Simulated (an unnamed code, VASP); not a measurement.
**Zn3SbN3 in two plane-wave programs**

Aim: how closely do two programs agree when they are given the same cell, functional and k mesh? The cell is taken from a series of runs on this material, whose earlier steps may have relaxed, scaled, displaced or heated it; both programs get it as it stands.

Calculated with the unnamed code; plane waves, with VASP 6.6.1 beside it; PBE, spin-orbit coupling.

### 1. Starting point

The structure is monoclinic, space group Cm (No. 8). The conventional cell has a = 6.788 Å, b = 6.566 Å, c = 5.577 Å, α = 90.00°, β = 125.21°, γ = 90.00°. Zn has 3 N at 1.95 to 1.96 Å nearest. Zn has 3 N at 1.97 to 2.00 Å nearest. Nearest to Sb lie 3 N at 2.04 to 2.06 Å. N has 3 Zn at 1.96 to 2.00 Å and 1 Sb at 2.06 Å nearest. Nearest to N lie 3 Zn at 1.95 to 1.97 Å and 1 Sb at 2.04 Å. Farther neighbours and most contacts between anions are not listed.

### 2. VASP: single point, PBE, spin-orbit coupling

A single point takes one fixed geometry, so differences don't come from the geometry; what else differs is listed under the comparison.

Lines of VASP's logs that name or quote its potential files are left out.

File INCAR:

```
SYSTEM = Zn3SbN3
PREC = Accurate
ENCUT = 600
EDIFF = 1E-06
NELM = 200
ISMEAR = 0
SIGMA = 0.01
LREAL = .FALSE.
ALGO = Normal
GGA = PE
LNONCOLLINEAR = .TRUE.
MAGMOM = 0 0 0 0 0 0 0 0 0 0 0 0 0 0 0 0 0 0 0 0 0
NBANDS = 70
GGA_COMPAT = .FALSE.
LASPH = .TRUE.
LSORBIT = .TRUE.
LORBIT = 11
LWAVE = .FALSE.
LCHARG = .FALSE.
ISIF = 2
EFERMI = MIDGAP
KPAR = 2
```

File POSCAR:

```
Zn3SbN3
1.0
    3.3938895471     -3.2832481150      0.0000000000
    3.3938895471      3.2832481150      0.0000000000
   -3.2155964401      0.0000000000      4.5561292986
Zn Sb N
3 1 3
Direct
    0.6426581100      0.6426581100      0.1180844700
    0.7560140300      0.3148604100      0.5198258500
    0.3148604100      0.7560140300      0.5198258500
    0.0605088600      0.0605088600      0.0024146300
    0.4110352600      0.9420613400      0.2998833600
    0.9420613400      0.4110352600      0.2998833600
    0.6987220000      0.6987220000      0.8121904900
```

File KPOINTS:

```
Automatic mesh
0
Gamma
6 6 6
0 0 0
```

The projector-augmented-wave data sets are Zn, Sb and N (PBE family, release 64).

Started as:

```sh
mpirun -np 2 vasp_ncl
```

Numbers of over 12 decimals in the logs are rounded to 6 here.

Log:

```text
[banner, memory and clock lines left out]
running    2 mpi-ranks, on    1 nodes
 distrk:  each k-point on    1 cores,    2 groups
 distr:  one band on    1 cores,    1 groups

 POSCAR found type information on POSCAR ZnSbN
 POSCAR found :  3 types and       7 ions
 LDA part: xc-table for (Slater+PW92), standard interpolation
 POSCAR, INCAR and KPOINTS ok, starting setup
 FFT: planning ... GRIDC
 FFT: planning ... GRID_SOFT
 FFT: planning ... GRID
 WAVECAR not read
 entering main loop
       N       E                     dE             d eps       ncg     rms          rms(c)
DAV:   1     0.590160347392E+03    0.59016E+03   -0.27067E+04 17640   0.224E+03
DAV:   2     0.770377008574E+02   -0.51312E+03   -0.48615E+03 17688   0.549E+02
DAV:   3    -0.284493085294E+02   -0.10549E+03   -0.10002E+03 19542   0.209E+02
DAV:   4    -0.388253679287E+02   -0.10376E+02   -0.10209E+02 20248   0.658E+01
DAV:   5    -0.390941532801E+02   -0.26879E+00   -0.26764E+00 19986   0.112E+01    0.194E+01
DAV:   6    -0.309361765914E+02    0.81580E+01   -0.23389E+01 29352   0.866E+01    0.103E+01
DAV:   7    -0.319253058710E+02   -0.98913E+00   -0.11207E+01 19090   0.237E+01    0.664E+00
DAV:   8    -0.318076662014E+02    0.11764E+00   -0.17861E+00 25806   0.941E+00    0.332E+00
DAV:   9    -0.317302433314E+02    0.77423E-01   -0.30600E-01 21388   0.647E+00    0.127E+00
DAV:  10    -0.317240050124E+02    0.62383E-02   -0.11297E-01 20996   0.184E+00    0.432E-01
DAV:  11    -0.317249343626E+02   -0.92935E-03   -0.83094E-03 19866   0.972E-01    0.255E-01
DAV:  12    -0.317249388800E+02   -0.45174E-05   -0.20173E-03 24756   0.900E-01    0.117E-01
DAV:  13    -0.317249366386E+02    0.22414E-05   -0.63565E-04 22710   0.520E-01    0.433E-02
DAV:  14    -0.317249407121E+02   -0.40735E-05   -0.12807E-04 23960   0.138E-01    0.188E-02
DAV:  15    -0.317249436686E+02   -0.29565E-05   -0.36294E-05 22440   0.679E-02    0.128E-02
DAV:  16    -0.317249421270E+02    0.15417E-05   -0.67504E-06 20848   0.421E-02    0.654E-03
DAV:  17    -0.317249419146E+02    0.21231E-06   -0.30952E-06 19424   0.141E-02
   1 F= -.31724942E+02 E0= -.31724942E+02  d E =0.000000E+00  mag=     0.0000    -0.0000    -0.0000
```

From OUTCAR (step 2):

```text
ion  position               nearest neighbor table
   1  0.643  0.643  0.118-   7 1.95   6 1.96   5 1.96   2 2.93   3 2.93   4 3.25   4 3.33   4 3.33

  LATTYP: Found a base centered monoclinic cell.
 ALAT       =     6.7877790942
 B/A-ratio  =     0.9673998135
 C/A-ratio  =     0.8215635177
 COS(beta)  =    -0.5766239722

 Subroutine GETGRP returns: Found  2 space group operations
 (whereof  2 operations were pure point group operations)

The static configuration has the point symmetry C_1h.

 Found    126 irreducible k-points:

   k-points           NKPTS =    126   k-points in BZ     NKDIM =    126   number of bands    NBANDS=     70

   dimension x,y,z NGX =    40 NGY =   40 NGZ =   48
   dimension x,y,z NGXF=    80 NGYF=   80 NGZF=   96

   ENCUT  =  600.0 eV  44.10 Ry    6.64 a.u.   9.43  9.43 11.14*2*pi/ulx,y,z

   NELECT =      56.0000    total number of electrons

 k-points in reciprocal lattice and weights: Automatic mesh
   0.00000000  0.00000000  0.00000000       0.005
   0.16666667 -0.00000000  0.00000000       0.009
  -0.16666667  0.00000000  0.00000000       0.009
   0.33333333  0.00000000 -0.00000000       0.009
  -0.33333333  0.00000000  0.00000000       0.009
   0.50000000  0.00000000 -0.00000000       0.009
   0.16666667  0.16666667  0.00000000       0.005
  -0.16666667 -0.16666667 -0.00000000       0.005
   0.33333333  0.16666667 -0.00000000       0.009
[...]
-0.33333333  0.33333333  0.50000000       0.009
   0.50000000  0.50000000  0.50000000       0.005

 average (electrostatic) potential at core
       1 -34.7492       2 -34.7743       3 -34.7743       4 -88.9664       5 -64.3406
       6 -64.3406       7 -64.2495

 E-fermi :   4.1531

 k-point     1 :       0.0000    0.0000    0.0000
  band No.  band energies     occupation
    ...
     52       2.2064      1.00000
     53       2.5558      1.00000
     54       2.5558      1.00000
     55       2.8952      1.00000
     56       2.8952      1.00000
     57       5.7796      0.00000
     58       5.7796      0.00000
     59       6.7228      0.00000
     60       6.7228      0.00000
     61       7.5082      0.00000
    ...

 k-point     2 :       0.1667   -0.0000    0.0000
  band No.  band energies     occupation
    ...
     52       2.1189      1.00000
     53       2.4312      1.00000
     54       2.4696      1.00000
     55       3.1080      1.00000
     56       3.1219      1.00000
     57       5.8270      0.00000
     58       5.9240      0.00000
     59       6.7055      0.00000
     60       6.8113      0.00000
     61       7.1992      0.00000
    ...

 k-point     3 :      -0.1667    0.0000    0.0000
  band No.  band energies     occupation
    ...
     52       2.1189      1.00000
     53       2.4312      1.00000
     54       2.4696      1.00000
     55       3.1080      1.00000
     56       3.1219      1.00000
     57       5.8270      0.00000
     58       5.9240      0.00000
     59       6.7055      0.00000
     60       6.8113      0.00000
     61       7.1992      0.00000
    ...

  Total        2.6157416      2.4204911      2.4404468      0.0000000      0.0000000     -0.0347600
  in kB       41.2741345     38.1932505     38.5081351      0.0000000      0.0000000     -0.5484830
  external PRESSURE =      39.3251733 kB  Pullay stress =       0.0000000 kB

  energy-cutoff  :      600.00
  volume of cell :      101.54
      direct lattice vectors                 reciprocal lattice vectors
     3.393889547 -3.283248115  0.000000000     0.147323592 -0.152288217  0.103977124
     3.393889547  3.283248115  0.000000000     0.147323592  0.152288217  0.103977124
    -3.215596440  0.000000000  4.556129299     0.000000000  0.000000000  0.219484552

 POSITION                                       TOTAL-FORCE (eV/Angst)
 -----------------------------------------------------------------------------------
      3.98251      0.00000      0.53801        -0.085224      0.000000     -0.035358
      1.96288     -1.44842      2.36839        -0.005797     -0.107782      0.050645
      1.96288      1.44842      2.36839        -0.005797      0.107782      0.050645
      0.40296      0.00000      0.01100         0.335384      0.000000     -0.235151
      3.62796      1.74349      1.36631        -0.048913     -0.049671      0.096322
      3.62796     -1.74349      1.36631        -0.048913      0.049671      0.096322
      2.13109      0.00000      3.70044        -0.140740      0.000000     -0.023425
 -----------------------------------------------------------------------------------
    total drift:                               -0.000921      0.000000      0.001987

  FREE ENERGIE OF THE ION-ELECTRON SYSTEM (eV)
  ---------------------------------------------------
  free  energy   TOTEN  =       -31.7249419146 eV

  energy  without entropy=      -31.7249419146  energy(sigma->0) =      -31.72494191

 Spin-Orbit-Coupling matrix elements
 Ion:    1  E_soc:     -0.0086438
 Ion:    2  E_soc:     -0.0084597
 Ion:    3  E_soc:     -0.0084597
 Ion:    4  E_soc:     -0.0972793
 Ion:    5  E_soc:     -0.0001579
 Ion:    6  E_soc:     -0.0001579
 Ion:    7  E_soc:     -0.0001651

 total charge
# of ion       s       p       d       tot
------------------------------------------
    1        0.564   0.541   9.829  10.934
    2        0.550   0.520   9.826  10.896
    3        0.550   0.520   9.826  10.896
    4        1.127   1.159   0.125   2.411
    5        1.237   2.435   0.000   3.672
    6        1.237   2.435   0.000   3.672
    7        1.238   2.452   0.000   3.689
--------------------------------------------------
tot          6.504  10.062  29.605  46.171

 magnetization (x)
# of ion       s       p       d       tot
------------------------------------------
    1        0.000   0.000   0.000   0.000
    2        0.000   0.000   0.000   0.000
    3       -0.000  -0.000  -0.000  -0.000
    4        0.000   0.000   0.000   0.000
    5       -0.000  -0.000   0.000  -0.000
    6        0.000   0.000   0.000   0.000
    7        0.000   0.000   0.000   0.000
--------------------------------------------------
tot          0.000   0.000   0.000   0.000

 magnetization (y)
# of ion       s       p       d       tot
------------------------------------------
    1       -0.000  -0.000   0.000  -0.000
    2       -0.000  -0.000  -0.000  -0.000
    3       -0.000  -0.000  -0.000  -0.000
    4       -0.000  -0.000  -0.000  -0.000
    5        0.000   0.000   0.000   0.000
    6        0.000   0.000   0.000   0.000
    7        0.000   0.000   0.000   0.000
--------------------------------------------------
tot         -0.000   0.000  -0.000   0.000

 magnetization (z)
# of ion       s       p       d       tot
------------------------------------------
    1        0.000   0.000   0.000   0.000
    2       -0.000   0.000   0.000  -0.000
    3        0.000  -0.000  -0.000   0.000
    4        0.000   0.000   0.000   0.000
    5        0.000  -0.000   0.000  -0.000
    6       -0.000   0.000   0.000   0.000
    7        0.000   0.000   0.000   0.000
--------------------------------------------------
tot          0.000   0.000   0.000   0.000

[... 3 further parts left out ...]
```

The run ends at a pressure of 3.93 GPa, with forces up to 0.41 eV/Å.

(Part 1 of 2 ends here.)

[Lines on the potential files, build, host, timing and source positions are cut from VASP's logs without a mark.]

[Logs are printed without paths, hosts, clocks, repeated set-up lines and the standing remarks that a program may print on its own settings, such as how far it seeks lower states.]

[Hosts, paths, dates, database ids (printed as entryN), source tags and the programs' standing remarks are cut or masked in the printed files.]

[VASP runs that did not converge can be left out without a line of their own.]
